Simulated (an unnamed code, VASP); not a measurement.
# CoTe2 (Mattagamite) in two plane-wave programs, part 2 of 2

Wanted: the spread between two codes on one cell, functional and k mesh. The structure shown comes from an earlier run, which isn't shown and may have moved the atoms alone.

VASP 6.6.1 and the unnamed code.

So far: The starting structure; the unnamed code: elastic constants, LDA.

**3. VASP: elastic constants, LDA**

Level of this step: LDA, no spin polarisation; plane waves and PAW (Co, Te) (VASP).

The same cell, functional (in two slightly different forms), mesh and smearing now go to VASP, with its own data sets.

Lines of VASP's logs that name or quote its potential files are left out.

File INCAR:

```
SYSTEM = CoTe2
PREC = Accurate
ENCUT = 600
EDIFF = 1E-08
NELM = 120
ISMEAR = 1
SIGMA = 0.25
LREAL = .FALSE.
ALGO = Normal
GGA = CA
NBANDS = 27
LASPH = .TRUE.
LORBIT = 11
LWAVE = .FALSE.
LCHARG = .FALSE.
ISIF = 3
IBRION = 6
NFREE = 2
POTIM = 0.015
NSW = 1
GGA_COMPAT = .FALSE.
KPAR = 2
```

File POSCAR:

```
CoTe2
1.0
    5.1842452035      0.0000000000      0.0000000000
    0.0000000000      6.1551324820      0.0000000000
    0.0000000000      0.0000000000      3.8452940400
Co Te
2 4
Direct
    0.0000000000      0.0000000000      0.0000000000
    0.5000000000      0.5000000000      0.5000000000
    0.2306676159      0.3590006249      0.0000000000
    0.2693323841      0.8590006249      0.5000000000
    0.7693323841      0.6409993751      0.0000000000
    0.7306676159      0.1409993751      0.5000000000
```

File KPOINTS:

```
Automatic mesh
0
Gamma
4 4 4
0 0 0
```

PAW data sets: Co and Te (LDA family, release 64).

On the command line:

```sh
$ mpirun -np 2 vasp_std
```

Numbers of over 12 decimals in the logs are rounded to 6 here.

The program printed:

```text
[banner, memory and clock lines left out]
running    2 mpi-ranks, on    1 nodes
 distrk:  each k-point on    1 cores,    2 groups
 distr:  one band on    1 cores,    1 groups

 POSCAR found type information on POSCAR CoTe
 POSCAR found :  2 types and       6 ions
 LDA part: xc-table for (Slater(with rela. corr.)+CA(PZ))
 , standard interpolation
 POSCAR, INCAR and KPOINTS ok, starting setup
 FFT: planning ... GRIDC
 FFT: planning ... GRID_SOFT
 FFT: planning ... GRID
 WAVECAR not read
 entering main loop
       N       E                     dE             d eps       ncg     rms          rms(c)
DAV:   1     0.303816994004E+03    0.30382E+03   -0.18498E+04  1458   0.163E+03
DAV:   2    -0.388198865931E+01   -0.30770E+03   -0.29960E+03  1473   0.341E+02
DAV:   3    -0.331754339228E+02   -0.29293E+02   -0.28114E+02  1875   0.116E+02
DAV:   4    -0.345157208170E+02   -0.13403E+01   -0.13253E+01  1762   0.236E+01
DAV:   5    -0.345571563618E+02   -0.41436E-01   -0.41411E-01  1884   0.448E+00    0.188E+01
DAV:   6    -0.382461158335E+02   -0.36890E+01   -0.28891E+01  1703   0.822E+01    0.212E+01
DAV:   7    -0.332166096190E+02    0.50295E+01   -0.17594E+01  1762   0.803E+01    0.795E+00
DAV:   8    -0.332182312147E+02   -0.16216E-02   -0.22404E+00  1563   0.774E+00    0.397E+00
DAV:   9    -0.331361637098E+02    0.82068E-01   -0.28989E-01  1820   0.787E+00    0.216E+00
DAV:  10    -0.331389037736E+02   -0.27401E-02   -0.17964E-02  1965   0.132E+00    0.151E+00
DAV:  11    -0.331333291305E+02    0.55746E-02   -0.10862E-02  2146   0.139E+00    0.498E-01
DAV:  12    -0.331334025467E+02   -0.73416E-04   -0.23372E-03  1818   0.263E-01    0.835E-02
DAV:  13    -0.331333924207E+02    0.10126E-04   -0.65598E-05  1972   0.832E-02    0.441E-02
DAV:  14    -0.331333908138E+02    0.16068E-05   -0.68104E-06  1699   0.202E-02    0.318E-02
DAV:  15    -0.331333894625E+02    0.13514E-05   -0.37617E-06  2070   0.194E-02    0.236E-02
DAV:  16    -0.331333894567E+02    0.58012E-08   -0.74942E-07  2058   0.745E-03    0.783E-03
DAV:  17    -0.331333894362E+02    0.20504E-07   -0.25871E-08   991   0.213E-03    0.404E-03
DAV:  18    -0.331333894279E+02    0.82091E-08   -0.39280E-08  1392   0.954E-04
   1 F= -.33133389E+02 E0= -.33129300E+02  d E =-.122681E-01
[... from here on, the cycles between the ionic steps are left out ...]
   2 F= -.33119055E+02 E0= -.33113996E+02  d E =-.151766E-01
  18 F= -.33132366E+02 E0= -.33128272E+02  d E =-.122805E-01
  19 F= -.33132366E+02 E0= -.33128272E+02  d E =-.122806E-01
  20 F= -.33132433E+02 E0= -.33128415E+02  d E =-.120533E-01
  21 F= -.33132360E+02 E0= -.33128201E+02  d E =-.124773E-01
  22 F= -.33132162E+02 E0= -.33127928E+02  d E =-.127026E-01
  23 F= -.33132414E+02 E0= -.33128469E+02  d E =-.118360E-01
  24 F= -.33132616E+02 E0= -.33128526E+02  d E =-.122700E-01
 Finite differences progress:
  Degree of freedom:  12/ 12
  Displacement:        1/  2
  Total:              23/ 24
 bond charge predicted
       N       E                     dE             d eps       ncg     rms          rms(c)
DAV:   1    -0.331314274742E+02    0.11888E-02   -0.35488E-01  1964   0.260E+00    0.146E-01
DAV:   2    -0.331326168434E+02   -0.11894E-02   -0.13726E-02  2366   0.788E-01    0.597E-02
DAV:   3    -0.331326243617E+02   -0.75184E-05   -0.29112E-04  2503   0.142E-01    0.400E-02
DAV:   4    -0.331326799241E+02   -0.55562E-04   -0.41837E-04  2830   0.310E-01    0.987E-02
DAV:   5    -0.331326198902E+02    0.60034E-04   -0.32740E-04  2770   0.269E-01    0.205E-02
DAV:   6    -0.331326184254E+02    0.14648E-05   -0.35711E-05  2707   0.871E-02    0.166E-02
DAV:   7    -0.331326163060E+02    0.21194E-05   -0.71390E-06  2579   0.414E-02    0.501E-03
DAV:   8    -0.331326162916E+02    0.14434E-07   -0.38813E-07  2602   0.431E-03    0.340E-03
DAV:   9    -0.331326162832E+02    0.84056E-08   -0.72826E-08  2196   0.226E-03
  25 F= -.33132616E+02 E0= -.33128526E+02  d E =-.122694E-01
 Finite differences progress:
  Degree of freedom:  12/ 12
  Displacement:        2/  2
  Total:              24/ 24
```

From OUTCAR (step 3):

```text
ion  position               nearest neighbor table
   1  0.000  0.000  0.000-   3 2.51   5 2.51   4 2.53   6 2.53   4 2.53   6 2.53
   2  0.500  0.500  0.500-   4 2.51   6 2.51   5 2.53   3 2.53   3 2.53   5 2.53
   3  0.231  0.359  0.000-   1 2.51   2 2.53   2 2.53   5 2.96   5 3.29   6 3.50   6 3.50   6 3.50
                             6 3.50   4 3.63   4 3.63   4 3.63   4 3.63
   4  0.269  0.859  0.500-   2 2.51   1 2.53   1 2.53   6 2.96   6 3.29   5 3.50   5 3.50   5 3.50
                             5 3.50   3 3.63   3 3.63   3 3.63   3 3.63
   5  0.769  0.641  0.000-   1 2.51   2 2.53   2 2.53   3 2.96   3 3.29   4 3.50   4 3.50   4 3.50
                             4 3.50   6 3.63   6 3.63   6 3.63   6 3.63
   6  0.731  0.141  0.500-   2 2.51   1 2.53   1 2.53   4 2.96   4 3.29   3 3.50   3 3.50   3 3.50
                             3 3.50   5 3.63   5 3.63   5 3.63   5 3.63

  LATTYP: Found a simple orthorhombic cell.
 ALAT       =     3.8452940400
 B/A-ratio  =     1.3482051436
 C/A-ratio  =     1.6006922794

 Subroutine GETGRP returns: Found  8 space group operations
 (whereof  4 operations were pure point group operations)

The static configuration has the point symmetry C_2h.
 The point group associated with its full space group is D_2h.

 Found     27 irreducible k-points:

   k-points           NKPTS =     27   k-points in BZ     NKDIM =     27   number of bands    NBANDS=     27

   dimension x,y,z NGX =    42 NGY =   50 NGZ =   32
   dimension x,y,z NGXF=    84 NGYF=  100 NGZF=   64

   ENCUT  =  600.0 eV  44.10 Ry    6.64 a.u.  10.35 12.29  7.68*2*pi/ulx,y,z

   NELECT =      42.0000    total number of electrons

 k-points in reciprocal lattice and weights: Automatic mesh
   0.00000000  0.00000000  0.00000000       0.016
   0.25000000  0.00000000  0.00000000       0.031
   0.50000000  0.00000000  0.00000000       0.016
   0.00000000  0.25000000  0.00000000       0.031
   0.25000000  0.25000000  0.00000000       0.062
   0.50000000  0.25000000  0.00000000       0.031
   0.00000000  0.50000000  0.00000000       0.016
   0.25000000  0.50000000  0.00000000       0.031
   0.50000000  0.50000000  0.00000000       0.016
[...]
0.25000000  0.50000000  0.50000000       0.031
   0.50000000  0.50000000  0.50000000       0.016

 average (electrostatic) potential at core
       1 -78.4049       2 -78.4051       3 -86.1830       4 -86.1831       5 -86.1830
       6 -86.1831

 E-fermi :   9.8757

 k-point     1 :       0.0000    0.0000    0.0000
  band No.  band energies     occupation
    ...
     17       8.1321      2.00000
     18       8.3631      2.00000
     19       8.5761      2.00000
     20       9.4359      2.03211
     21       9.5082      2.05795
     22      10.8979     -0.00000
     23      11.6274     -0.00000
     24      11.8819     -0.00000
     25      12.1278     -0.00000
     26      12.5546     -0.00000
    ...

 k-point     2 :       0.2500    0.0000    0.0000
  band No.  band energies     occupation
    ...
     17       8.1915      2.00000
     18       8.4914      2.00000
     19       8.6067      2.00000
     20       9.5531      2.06970
     21       9.8994      0.84006
     22      11.0890     -0.00000
     23      11.1811     -0.00000
     24      11.2640     -0.00000
     25      11.5039     -0.00000
     26      11.9777     -0.00000
    ...

 k-point     3 :       0.5000    0.0000    0.0000
  band No.  band energies     occupation
    ...
     16       8.2454      2.00000
     17       8.5384      2.00000
     18       8.5393      2.00000
     19       8.8574      2.00000
     20       8.8587      2.00000
     21      10.5773     -0.00053
     22      10.5782     -0.00052
     23      11.1216     -0.00000
     24      11.1220     -0.00000
     25      11.5859     -0.00000
    ...

 Eigenvectors and eigenvalues of the dynamical matrix
 ----------------------------------------------------

   1 f  =    7.154091 THz    44.950480 2PiTHz  238.634795 cm-1    29.586930 meV
             X         Y         Z           dx          dy          dz
      0.000000  0.000000  0.000000     0.028412   -0.618277    0.000000
      2.592123  3.077566  1.922647    -0.028412   -0.618277    0.000000
      1.195837  2.209696  0.000000     0.119859    0.209993   -0.000000
      1.396285  5.287263  1.922647    -0.119859    0.209993   -0.000000
      3.988408  3.945436  0.000000     0.119859    0.209993   -0.000000
      3.787960  0.867870  1.922647    -0.119859    0.209993   -0.000000

   2 f  =    7.076215 THz    44.461168 2PiTHz  236.037116 cm-1    29.264859 meV
             X         Y         Z           dx          dy          dz
      0.000000  0.000000  0.000000    -0.000000   -0.000000   -0.637451
      2.592123  3.077566  1.922647    -0.000000   -0.000000   -0.637451
      1.195837  2.209696  0.000000     0.000000    0.000000    0.216398
      1.396285  5.287263  1.922647    -0.000000    0.000000    0.216398
      3.988408  3.945436  0.000000     0.000000    0.000000    0.216398
      3.787960  0.867870  1.922647    -0.000000    0.000000    0.216398

   3 f  =    6.620438 THz    41.597437 2PiTHz  220.834034 cm-1    27.379918 meV
             X         Y         Z           dx          dy          dz
      0.000000  0.000000  0.000000     0.000000    0.000000   -0.608421
      2.592123  3.077566  1.922647     0.000000    0.000000    0.608421
      1.195837  2.209696  0.000000    -0.000000   -0.000000   -0.254778
      1.396285  5.287263  1.922647     0.000000   -0.000000    0.254778
      3.988408  3.945436  0.000000    -0.000000    0.000000   -0.254778
      3.787960  0.867870  1.922647    -0.000000   -0.000000    0.254778

   4 f  =    6.212960 THz    39.037179 2PiTHz  207.242039 cm-1    25.694726 meV
             X         Y         Z           dx          dy          dz
      0.000000  0.000000  0.000000    -0.584482   -0.065455   -0.000000
      2.592123  3.077566  1.922647    -0.584482    0.065455    0.000000
      1.195837  2.209696  0.000000     0.198588    0.193936   -0.000000
      1.396285  5.287263  1.922647     0.198588   -0.193936   -0.000000
      3.988408  3.945436  0.000000     0.198588    0.193936   -0.000000
      3.787960  0.867870  1.922647     0.198588   -0.193936   -0.000000

   5 f  =    6.085304 THz    38.235095 2PiTHz  202.983904 cm-1    25.166785 meV
             X         Y         Z           dx          dy          dz
      0.000000  0.000000  0.000000    -0.689168   -0.057950    0.000000
      2.592123  3.077566  1.922647     0.689168   -0.057950    0.000000
      1.195837  2.209696  0.000000    -0.102260    0.019681    0.000000
      1.396285  5.287263  1.922647     0.102260    0.019681   -0.000000
      3.988408  3.945436  0.000000    -0.102260    0.019681    0.000000
      3.787960  0.867870  1.922647     0.102260    0.019681    0.000000

   6 f  =    5.825324 THz    36.601587 2PiTHz  194.311877 cm-1    24.091592 meV
             X         Y         Z           dx          dy          dz
      0.000000  0.000000  0.000000    -0.129436    0.668552   -0.000000
      2.592123  3.077566  1.922647    -0.129436   -0.668552    0.000000
      1.195837  2.209696  0.000000     0.044015   -0.127297    0.000000
      1.396285  5.287263  1.922647     0.044015    0.127297   -0.000000
      3.988408  3.945436  0.000000     0.044015   -0.127297    0.000000
      3.787960  0.867870  1.922647     0.044015    0.127297    0.000000

   7 f  =    5.672487 THz    35.641284 2PiTHz  189.213784 cm-1    23.459509 meV
             X         Y         Z           dx          dy          dz
      0.000000  0.000000  0.000000     0.000000    0.000000    0.000000
      2.592123  3.077566  1.922647    -0.000000   -0.000000    0.000000
      1.195837  2.209696  0.000000    -0.355987   -0.351103   -0.000000
      1.396285  5.287263  1.922647    -0.355987    0.351103   -0.000000
      3.988408  3.945436  0.000000     0.355987    0.351103   -0.000000
      3.787960  0.867870  1.922647     0.355987   -0.351103   -0.000000

   8 f  =    4.803563 THz    30.181678 2PiTHz  160.229622 cm-1    19.865932 meV
             X         Y         Z           dx          dy          dz
      0.000000  0.000000  0.000000     0.000000   -0.000000   -0.000000
      2.592123  3.077566  1.922647    -0.000000   -0.000000    0.000000
      1.195837  2.209696  0.000000    -0.351103    0.355987    0.000000
      1.396285  5.287263  1.922647    -0.351103   -0.355987   -0.000000
      3.988408  3.945436  0.000000     0.351103   -0.355987   -0.000000
      3.787960  0.867870  1.922647     0.351103    0.355987    0.000000

   9 f  =    4.613284 THz    28.986118 2PiTHz  153.882587 cm-1    19.079001 meV
             X         Y         Z           dx          dy          dz
      0.000000  0.000000  0.000000     0.000000   -0.000000   -0.000000
      2.592123  3.077566  1.922647    -0.000000   -0.000000    0.000000
      1.195837  2.209696  0.000000     0.405398    0.292665   -0.000000
      1.396285  5.287263  1.922647    -0.405398    0.292665   -0.000000
      3.988408  3.945436  0.000000    -0.405398   -0.292665    0.000000
      3.787960  0.867870  1.922647     0.405398   -0.292665    0.000000

  10 f  =    4.067936 THz    25.559593 2PiTHz  135.691723 cm-1    16.823622 meV
             X         Y         Z           dx          dy          dz
      0.000000  0.000000  0.000000    -0.218716   -0.220801   -0.000000
      2.592123  3.077566  1.922647    -0.218716    0.220801    0.000000
      1.195837  2.209696  0.000000     0.074301   -0.442927    0.000000
      1.396285  5.287263  1.922647     0.074301    0.442927   -0.000000
      3.988408  3.945436  0.000000     0.074301   -0.442927   -0.000000
      3.787960  0.867870  1.922647     0.074301    0.442927   -0.000000

  11 f  =    3.862320 THz    24.267670 2PiTHz  128.833113 cm-1    15.973263 meV
             X         Y         Z           dx          dy          dz
      0.000000  0.000000  0.000000     0.000000    0.000000    0.000000
      2.592123  3.077566  1.922647     0.000000   -0.000000    0.000000
      1.195837  2.209696  0.000000     0.292665   -0.405398   -0.000000
      1.396285  5.287263  1.922647    -0.292665   -0.405398    0.000000
      3.988408  3.945436  0.000000    -0.292665    0.405398    0.000000
      3.787960  0.867870  1.922647     0.292665    0.405398   -0.000000

  12 f  =    3.592031 THz    22.569398 2PiTHz  119.817268 cm-1    14.855441 meV
             X         Y         Z           dx          dy          dz
      0.000000  0.000000  0.000000     0.000000   -0.000000   -0.000000
      2.592123  3.077566  1.922647    -0.000000   -0.000000    0.000000
      1.195837  2.209696  0.000000    -0.000000    0.000000   -0.500000
      1.396285  5.287263  1.922647     0.000000    0.000000   -0.500000
      3.988408  3.945436  0.000000    -0.000000   -0.000000    0.500000
      3.787960  0.867870  1.922647     0.000000   -0.000000    0.500000

  13 f  =    3.570497 THz    22.434097 2PiTHz  119.098976 cm-1    14.766384 meV
             X         Y         Z           dx          dy          dz
      0.000000  0.000000  0.000000    -0.000000    0.000000   -0.000000
      2.592123  3.077566  1.922647     0.000000   -0.000000    0.000000
      1.195837  2.209696  0.000000     0.000000   -0.000000    0.500000
      1.396285  5.287263  1.922647    -0.000000   -0.000000   -0.500000
      3.988408  3.945436  0.000000     0.000000    0.000000   -0.500000
      3.787960  0.867870  1.922647    -0.000000    0.000000    0.500000
    [... 43 further lines ...]
      3.988408  3.945436  0.000000    -0.000000   -0.000000    0.450746
      3.787960  0.867870  1.922647    -0.000000   -0.000000    0.450746

 ELASTIC MODULI CONTR FROM IONIC RELAXATION (kBar)
 Direction    XX          YY          ZZ          XY          YZ          ZX
 --------------------------------------------------------------------------------
 XX        -104.3741     44.3548     -5.0131     -0.0000      0.0000      0.0000
 YY          44.3548    -28.7961     33.8144      0.0000     -0.0000     -0.0000
 ZZ          -5.0131     33.8144   -101.1623     -0.0000      0.0000     -0.0000
 XY          -0.0000      0.0000     -0.0000    -59.8343     -0.0000     -0.0000
 YZ           0.0000     -0.0000      0.0000     -0.0000    -64.7267     -0.0000
 ZX           0.0000     -0.0000     -0.0000     -0.0000     -0.0000   -198.0492
 --------------------------------------------------------------------------------

 TOTAL ELASTIC MODULI (kBar)
 Direction    XX          YY          ZZ          XY          YZ          ZX
 --------------------------------------------------------------------------------
 XX        1597.2757    842.2868    696.6138     -0.0000      0.0000      0.0000
 YY         842.2868   2038.4842    553.9717      0.0000     -0.0000     -0.0000
 ZZ         696.6138    553.9717   1981.7628     -0.0000      0.0000     -0.0000
 XY          -0.0000      0.0000     -0.0000    710.3870     -0.0000     -0.0000
 YZ           0.0000     -0.0000      0.0000     -0.0000    411.6239     -0.0000
 ZX           0.0000     -0.0000     -0.0000     -0.0000     -0.0000    482.6836
 --------------------------------------------------------------------------------

 total charge
# of ion       s       p       d       tot
------------------------------------------
    1        0.410   0.510   7.528   8.449
    2        0.410   0.510   7.528   8.449
    3        1.398   1.908   0.094   3.400
    4        1.398   1.908   0.094   3.400
    5        1.398   1.908   0.094   3.400
    6        1.398   1.908   0.094   3.400
--------------------------------------------------
tot          6.414   8.654  15.431  30.499

[... 1 further part left out ...]
```

CONTCAR:

```
CoTe2
   1.00000000000000
     5.1842452034999997    0.0000000000000000    0.0000000000000000
     0.0000000000000000    6.1551324820000000    0.0000000000000000
     0.0000000000000000    0.0000000000000000    3.8452940400000002
  Co              Te
     2     4
Direct
     0.0000000000000000    0.0000000000000000    0.0000000000000000
     0.5000000000000000    0.5000000000000000    0.5000000000000000
     0.2306676159000034    0.3590006248999985   -0.0039008720383838
     0.2693323840999966    0.8590006248999984    0.5000000000000000
     0.7693323840999966    0.6409993751000016    0.0000000000000000
     0.7306676159000034    0.1409993751000016    0.5000000000000000
```

This run has no spin polarisation, so a moment on Co, if there is one, isn't seen. The last energy, forces, stress and levels in OUTCAR belong to the last displaced cell, not to the cell of POSCAR.

Levels, forces or a CONTCAR printed for this step are those of its last displaced cell, not of the structure at rest.

**4. Comparison**

Known differences besides the potentials themselves: the two LDA forms differ slightly; the data sets hold 98 valence electrons in the unnamed code (on its default PAW (the set named soft_2) files) and 42 in VASP; the cutoff is 420 eV in the unnamed code and 600 eV in VASP; VASP's log shows a relativistic correction to its local exchange, the unnamed code's none; VASP takes each elastic constant from one size of strain, the unnamed code from those that its log lists. Total energies have different zeros and are not compared.

Both answers:

| quantity | unnamed code | VASP | difference |
| --- | --- | --- | --- |
| C11 (GPa) | 159.2 | 159.7 | -0.34 % |
| C22 (GPa) | 203.1 | 203.8 | -0.37 % |
| C33 (GPa) | 198.6 | 198.2 | +0.22 % |
| C12 (GPa) | 83.6 | 84.2 | -0.78 % |
| C13 (GPa) | 69.4 | 69.7 | -0.36 % |
| C23 (GPa) | 55.3 | 55.4 | -0.21 % |
| C44 (GPa) | 41.4 | 41.2 | +0.55 % |
| C55 (GPa) | 48.2 | 48.3 | -0.08 % |
| C66 (GPa) | 70.7 | 71.0 | -0.51 % |

**5. Results**

| Item | Value |
| --- | --- |
| difference in C12 (elastic constants, LDA) | -0.78 % |

What this shows: The difference in C12 is -0.78 % (elastic constants, LDA), within the 5 % picked in this series as the mark of a large difference. The data sets hold unlike numbers of valence electrons (98 in the unnamed code and 42 in VASP), so part of the differences may come from the potentials. Such differences can come from data sets, numerical settings and the points named under the comparisons, not from the functional's error against experiment.

[Lines on the potential files, build, host, timing and source positions are cut from VASP's logs without a mark.]

[Logs are printed without paths, hosts, clocks, repeated set-up lines and the standing remarks that a program may print on its own settings, such as how far it seeks lower states.]

[Hosts, paths, dates, database ids (printed as entryN), source tags and the programs' standing remarks are cut or masked in the printed files.]

[VASP runs that did not converge can be left out without a line of their own.]
